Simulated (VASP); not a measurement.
# LuPd (Pm-3m) in VASP: relaxation of the atoms with LDA

Aim: the relaxation of the atoms of LuPd with LDA.

All numbers are computed with VASP 6.6.1; they aren't measurements. Logs are shortened: lines on timing, memory, paths and dates and some standing lists are left out, and cuts for length are marked.

### Step 1. The cell of the first run

The structure is cubic, space group Pm-3m (No. 221). Conventional cell: a = 3.415 Å, b = 3.415 Å, c = 3.415 Å, α = 90.00°, β = 90.00°, γ = 90.00°. Within 3.9 Å of Lu (site symmetry m-3m) lie 8 Pd at 2.96 Å and 6 Lu at 3.42 Å. Within 3.9 Å of Pd (site symmetry m-3m) lie 8 Lu at 2.96 Å and 6 Pd at 3.42 Å.

### Step 2. Relaxation of the atoms, LDA

File INCAR:

```
SYSTEM = LuPd
PREC = Accurate
ENCUT = 520
EDIFF = 1E-6
ISMEAR = -1
SIGMA = 0.05
LREAL = .FALSE.
LASPH = .TRUE.
NELM = 80
ALGO = Normal
ISIF = 2
LWAVE = .FALSE.
LCHARG = .FALSE.
GGA = CA
IBRION = 2
NSW = 50
EDIFFG = -0.01
```

File KPOINTS:

```
Automatic mesh
0
G
  11 11 11
  0 0 0
```

File POSCAR:

```
LuPd
1.0
    3.4150000000      0.0000000000      0.0000000000
    0.0000000000      3.4150000000      0.0000000000
    0.0000000000      0.0000000000      3.4150000000
Lu Pd
1 1
Direct
    0.0000000000      0.0000000000      0.0000000000
    0.5000000000      0.5000000000      0.5000000000
```

Potentials or basis: VASP PAW PBE potentials, release 64 (Lu, Pd).

Launch:

```bash
$ cat potpaw_PBE.64/Lu/POTCAR potpaw_PBE.64/Pd/POTCAR > POTCAR
$ mpirun -np 1 vasp_std > vasp.out
```

OUTCAR:

```text
SYSTEM = LuPd
   PREC = Accurate
   ENCUT = 520
   EDIFF = 1E-6
   ISMEAR = -1
   LREAL = .FALSE.
   LASPH = .TRUE.
   NELM = 80
   ISIF = 2
   GGA = CA
   IBRION = 2
   NSW = 50
   EDIFFG = -0.01

 ion  position               nearest neighbor table
   1  0.000  0.000  0.000-   2 2.96   2 2.96   2 2.96   2 2.96   2 2.96   2 2.96   2 2.96   2 2.96

   2  0.500  0.500  0.500-   1 2.96   1 2.96   1 2.96   1 2.96   1 2.96   1 2.96   1 2.96   1 2.96

  LATTYP: Found a simple cubic cell.
 ALAT       =     3.4150000000

  Lattice vectors:

 A1 = (   3.4150000000,   0.0000000000,   0.0000000000)
 A2 = (   0.0000000000,   3.4150000000,   0.0000000000)
 A3 = (   0.0000000000,   0.0000000000,   3.4150000000)

Analysis of symmetry for initial positions (statically):
=====================================================================
 Subroutine PRICEL returns:
 Original cell was already a primitive cell.

 Routine SETGRP: Setting up the symmetry group for a
 simple cubic supercell.

 Subroutine GETGRP returns: Found 48 space group operations
 (whereof 48 operations were pure point group operations)
 out of a pool of 48 trial point group operations.

The static configuration has the point symmetry O_h .

Analysis of symmetry for dynamics (positions and initial velocities):
=====================================================================
 Subroutine PRICEL returns:
 Original cell was already a primitive cell.

 Routine SETGRP: Setting up the symmetry group for a
 simple cubic supercell.

 Subroutine GETGRP returns: Found 48 space group operations
 (whereof 48 operations were pure point group operations)
 out of a pool of 48 trial point group operations.

The dynamic configuration has the point symmetry O_h .

 Subroutine INISYM returns: Found 48 space group operations
 (whereof 48 operations are pure point group operations),
 and found     1 'primitive' translations

----------------------------------------------------------------------------------------

                                     Primitive cell

  volume of cell :      39.8265

  direct lattice vectors                    reciprocal lattice vectors
     3.415000000  0.000000000  0.000000000     0.292825769  0.000000000  0.000000000
     0.000000000  3.415000000  0.000000000     0.000000000  0.292825769  0.000000000
     0.000000000  0.000000000  3.415000000     0.000000000  0.000000000  0.292825769

  length of vectors
     3.415000000  3.415000000  3.415000000     0.292825769  0.292825769  0.292825769

  position of ions in fractional coordinates (direct lattice)
     0.000000000  0.000000000  0.000000000
     0.500000000  0.500000000  0.500000000

  ion indices of the primitive-cell ions
   primitive index   ion index
                 1           1
                 2           2

----------------------------------------------------------------------------------------

 KPOINTS: Automatic mesh

Automatic generation of k-mesh.
 Grid dimensions read from file:
 generate k-points for:   11   11   11

 Generating k-lattice:

  Cartesian coordinates                     Fractional coordinates (reciprocal lattice)
     0.026620524  0.000000000  0.000000000     0.090909091  0.000000000  0.000000000
     0.000000000  0.026620524  0.000000000     0.000000000  0.090909091  0.000000000
     0.000000000  0.000000000  0.026620524     0.000000000  0.000000000  0.090909091

  Length of vectors
     0.026620524  0.026620524  0.026620524

  Shift w.r.t. Gamma in fractional coordinates (k-lattice)
     0.000000000  0.000000000  0.000000000

 Subroutine IBZKPT returns following result:
 ===========================================

 Found     56 irreducible k-points:

 Following reciprocal coordinates:
            Coordinates               Weight
  0.000000  0.000000  0.000000      1.000000
  0.090909  0.000000  0.000000      6.000000
  0.181818  0.000000  0.000000      6.000000
  0.272727  0.000000  0.000000      6.000000
  0.363636  0.000000  0.000000      6.000000
  0.454545  0.000000  0.000000      6.000000
[... 16 lines left out ...]
  0.181818  0.090909  0.090909     24.000000
  0.272727  0.090909  0.090909     24.000000
 [... further k-points ...]
   k-points           NKPTS =     56   k-points in BZ     NKDIM =     56   number of bands    NBANDS=     21
   number of dos      NEDOS =    301   number of ions     NIONS =      2
   total plane-waves  NPLWV =  21952
   dimension x,y,z NGX =    28 NGY =   28 NGZ =   28
   dimension x,y,z NGXF=    56 NGYF=   56 NGZF=   56
   ions per type =               1   1
   NGX,Y,Z   is equivalent  to a cutoff of  13.63, 13.63, 13.63 a.u.
   NGXF,Y,Z  is equivalent  to a cutoff of  27.26, 27.26, 27.26 a.u.
 SYSTEM =  LuPd
   PREC   = accura    normal or accurate (medium, high low for compatibility)
   ISTART =      0    job   : 0-new  1-cont  2-samecut
   ICHARG =      2    charge: 1-file 2-atom 10-const
   ISPIN  =      1    spin polarized calculation?
   LNONCOLLINEAR =      F non collinear calculations
   LSORBIT =      F    spin-orbit coupling
   LASPH  =      T    aspherical Exc in radial PAW
   ENCUT  =  520.0 eV  38.22 Ry    6.18 a.u.   6.35  6.35  6.35*2*pi/ulx,y,z
   NELM   =     80;   NELMIN=  2; NELMDL= -5     # of ELM steps
   EDIFF  = 0.1E-05   stopping-criterion for ELM
   LREAL  =      F    real-space projection
   EDIFFG = -.1E-01   stopping-criterion for IOM
   NSW    =     50    number of steps for IOM
   IBRION =      2    ionic relax: 0-MD 1-quasi-New 2-CG
   NFREE  =      1    steps in history (QN), initial steepest desc. (CG)
   ISIF   =      2    stress and relaxation
   ISYM   =      2    0-nonsym 1-usesym 2-fastsym
   POTIM  = 0.5000    time-step for ionic-motion
   TEBEG  =    0.0;   TEEND  =   0.0 temperature during run
   PSTRESS=    0.0 pullay stress
   NELECT =      35.0000    total number of electrons
   NUPDOWN=      -1.0000    fix difference up-down
   EMIN   =  10.00;   EMAX   =-10.00  energy-range for DOS
   EFERMI =   0.00;   METHOD = LEGACY
   ISMEAR =    -1;   SIGMA  =   0.05  broadening in eV -4-tet -1-fermi 0-gaus
   EFERMI_NEDOS =   21; number of points for ismear=-14 and -15
   IALGO  =     38    algorithm
   IMIX   =      4    mixing-type and parameters
     AMIX     =   0.40;   BMIX     =  1.00
     AMIX_MAG =   1.60;   BMIX_MAG =  1.00
  volume/ion in A,a.u.               =      19.91       134.38
  Fermi-wavevector in a.u.,A,eV,Ry     =   1.568099  2.963277 33.455834  2.458934
  Thomas-Fermi vector in A             =   2.670181
   LORBIT       =      0    0 simple, 1 ext, 2 COOP (PROOUT), +10 PAW based schemes
   GGA     = CA    functional components
   LHFCALC =     F    Hartree Fock is set to
   AEXX    =    0.0000 exact exchange contribution
   IVDW    =     0    specifies the selected vdW correction
   LEPSILON=     F    determine dielectric tensor
   LRPA    =     F    only Hartree local field effects (RPA)
 conjugate gradient relaxation of ions
 non-spin polarized calculation
  energy-cutoff  :      520.00
  volume of cell :       39.83
 maximum number of plane-waves:      1086
 NGX is ok and might be reduce to    28
   NGX = 13   NGY = 13   NGZ = 13

 number of electron      35.0000009 magnetization

 Free energy of the ion-electron system (eV)
  ---------------------------------------------------
  ext. energy  EPLUGINS =         0.00000000
  ---------------------------------------------------
  free energy    TOTEN  =       -13.50751555 eV

  energy without entropy =      -13.49607219  energy(sigma->0) =      -13.50179387

 E-fermi :   5.5728     XC(G=0): -12.4215

 val. band max:        5.5333351384   @ k =   0.4545   0.3636   0.0000
 cond. band min:       5.5750681677   @ k =   0.3636   0.1818   0.0000
 fundamental gap:      0.0417330293
 Fermi energy:         5.5727630240

 k-point     1 :       0.0000    0.0000    0.0000
  band No.  band energies     occupation
      1     -50.4573      2.00000
      2     -21.2004      2.00000
      3     -21.2004      2.00000
      4     -21.2004      2.00000
      5      -1.5924      2.00000
      6       0.4893      2.00000
[... 13 lines left out ...]
     20      11.2685      0.00000
     21      11.2685      0.00000

 k-point     2 :       0.0909    0.0000    0.0000
  band No.  band energies     occupation
      1     -50.4563      2.00000
      2     -21.2274      2.00000
      3     -21.1987      2.00000
      4     -21.1987      2.00000
      5      -1.4387      2.00000
      6       0.4639      2.00000
[... 13 lines left out ...]
     20      10.5379      0.00000
     21      10.5379      0.00000

 k-point     3 :       0.1818    0.0000    0.0000
  band No.  band energies     occupation
      1     -50.4535      2.00000
      2     -21.2989      2.00000
      3     -21.1941      2.00000
      4     -21.1941      2.00000
      5      -0.9932      2.00000
      6       0.4165      2.00000
[... 13 lines left out ...]
     20       9.5240      0.00000
     21       9.5240      0.00000

 k-point     4 :       0.2727    0.0000    0.0000
  band No.  band energies     occupation
      1     -50.4500      2.00000
      2     -21.3910      2.00000
      3     -21.1881      2.00000
      4     -21.1881      2.00000
      5      -0.3046      2.00000
      6       0.3762      2.00000
[... 13 lines left out ...]
     20       8.6765      0.00000
     21       8.6765      0.00000

 k-point     5 :       0.3636    0.0000    0.0000
  band No.  band energies     occupation
      1     -50.4467      2.00000
      2     -21.4740      2.00000
      3     -21.1825      2.00000
      4     -21.1825      2.00000
      5       0.3498      2.00000
      6       0.4246      2.00000
[... 13 lines left out ...]
     20       8.0765      0.00000
     21       8.0765      0.00000

 k-point     6 :       0.4545    0.0000    0.0000
  band No.  band energies     occupation
      1     -50.4448      2.00000
      2     -21.5227      2.00000
      3     -21.1792      2.00000
      4     -21.1792      2.00000
      5       0.3370      2.00000
      6       0.4363      2.00000
[... 13 lines left out ...]
     20       7.7655      0.00000
     21       7.7655      0.00000

 k-point     7 :       0.0909    0.0909    0.0000
  band No.  band energies     occupation
      1     -50.4552      2.00000
      2     -21.2279      2.00000
      3     -21.2230      2.00000
      4     -21.1969      2.00000
      5      -1.2888      2.00000
      6       0.4547      2.00000
[... 13 lines left out ...]
     20       9.8796      0.00000
     21      10.1498      0.00000
[... 291 lines left out ...]
      1     -50.4351      2.00000
      2     -21.4795      2.00000
      3     -21.4271      2.00000
      4     -21.1528      2.00000
      5       0.4254      2.00000
      6       0.4482      2.00000
[... 13 lines left out ...]
     20       7.7078      0.00000
     21       9.8451      0.00000

 k-point    21 :       0.4545    0.4545    0.0000
  band No.  band energies     occupation
      1     -50.4333      2.00000
      2     -21.4721      2.00000
      3     -21.4708      2.00000
      4     -21.1479      2.00000
      5       0.4450      2.00000
      6       0.4561      2.00000
[... 13 lines left out ...]
     20       7.7108      0.00000
     21      10.2834      0.00000

 k-point    22 :       0.0909    0.0909    0.0909
  band No.  band energies     occupation
      1     -50.4543      2.00000
      2     -21.2280      2.00000
      3     -21.2212      2.00000
      4     -21.2212      2.00000
      5      -1.1423      2.00000
      6       0.4600      2.00000
[... 13 lines left out ...]
     20       9.3183      0.00000
     21      10.4193      0.00000

 k-point    23 :       0.1818    0.0909    0.0909
  band No.  band energies     occupation
      1     -50.4516      2.00000
      2     -21.2943      2.00000
      3     -21.2195      2.00000
      4     -21.2165      2.00000
      5      -0.7211      2.00000
      6       0.4245      2.00000
[... 13 lines left out ...]
     20       8.6330      0.00000
     21       9.3930      0.00000

 k-point    24 :       0.2727    0.0909    0.0909
  band No.  band energies     occupation
      1     -50.4481      2.00000
      2     -21.3849      2.00000
      3     -21.2119      2.00000
      4     -21.2104      2.00000
      5      -0.0849      2.00000
      6       0.3920      2.00000
[... 13 lines left out ...]
     20       8.3352      0.00000
     21       8.5329      0.00000

 [... further k-points ...]

------------------------ aborting loop because EDIFF is reached ----------------------------------------

  FORCE on cell =-STRESS in cart. coord.  units (eV):
  Direction    XX          YY          ZZ          XY          YZ          ZX
  --------------------------------------------------------------------------------------
  -------------------------------------------------------------------------------------
  Total       -1.4634806     -1.4634806     -1.4634806     -0.0000000      0.0000000     -0.0000000
  in kB      -58.8742544    -58.8742544    -58.8742544     -0.0000000      0.0000000     -0.0000000
  external PRESSURE =     -58.8742544 kB  Pullay stress =       0.0000000 kB

 VOLUME and BASIS-vectors are now :
 -----------------------------------------------------------------------------
  energy-cutoff  :      520.00
  volume of cell :       39.83
      direct lattice vectors                 reciprocal lattice vectors
     3.415000000  0.000000000  0.000000000     0.292825769  0.000000000  0.000000000
     0.000000000  3.415000000  0.000000000     0.000000000  0.292825769  0.000000000
     0.000000000  0.000000000  3.415000000     0.000000000  0.000000000  0.292825769

 POSITION                                       TOTAL-FORCE (eV/Angst)
 -----------------------------------------------------------------------------------
      0.00000      0.00000      0.00000         0.000000      0.000000      0.000000
      1.70750      1.70750      1.70750         0.000000      0.000000      0.000000
 -----------------------------------------------------------------------------------
    total drift:                               -0.000000      0.000000      0.000000

  FREE ENERGIE OF THE ION-ELECTRON SYSTEM (eV)
  ---------------------------------------------------
  free  energy   TOTEN  =       -13.5075155454 eV

  energy  without entropy=      -13.4960721943  energy(sigma->0) =      -13.50179387

 reached required accuracy - stopping structural energy minimisation
```

It took 72 s on 1 thread of Intel Xeon 8259CL, shared host; peak memory 0.19 GiB.

Results:

```
Free energy             : -13.5075 eV
Pressure after relaxing : -5.9 GPa
Band gap on the k mesh  : zero (an odd number of electrons rules out a gap without spin polarisation)
```

Final structure:
```yaml
crystal:
  lattice:
    - [3.41500, 0.00000, 0.00000]
    - [0.00000, 3.41500, 0.00000]
    - [0.00000, 0.00000, 3.41500]
  atoms:
    - { symbol: Lu, position: [0.00000, 0.00000, 0.00000] }
    - { symbol: Pd, position: [0.50000, 0.50000, 0.50000] }
```

Caveat: the relaxation stopped at its first step, so nothing moved; the PAW data sets were made with another functional, which shifts forces and pressure a little; spin-orbit coupling is left out, which moves the levels of the heavy elements.
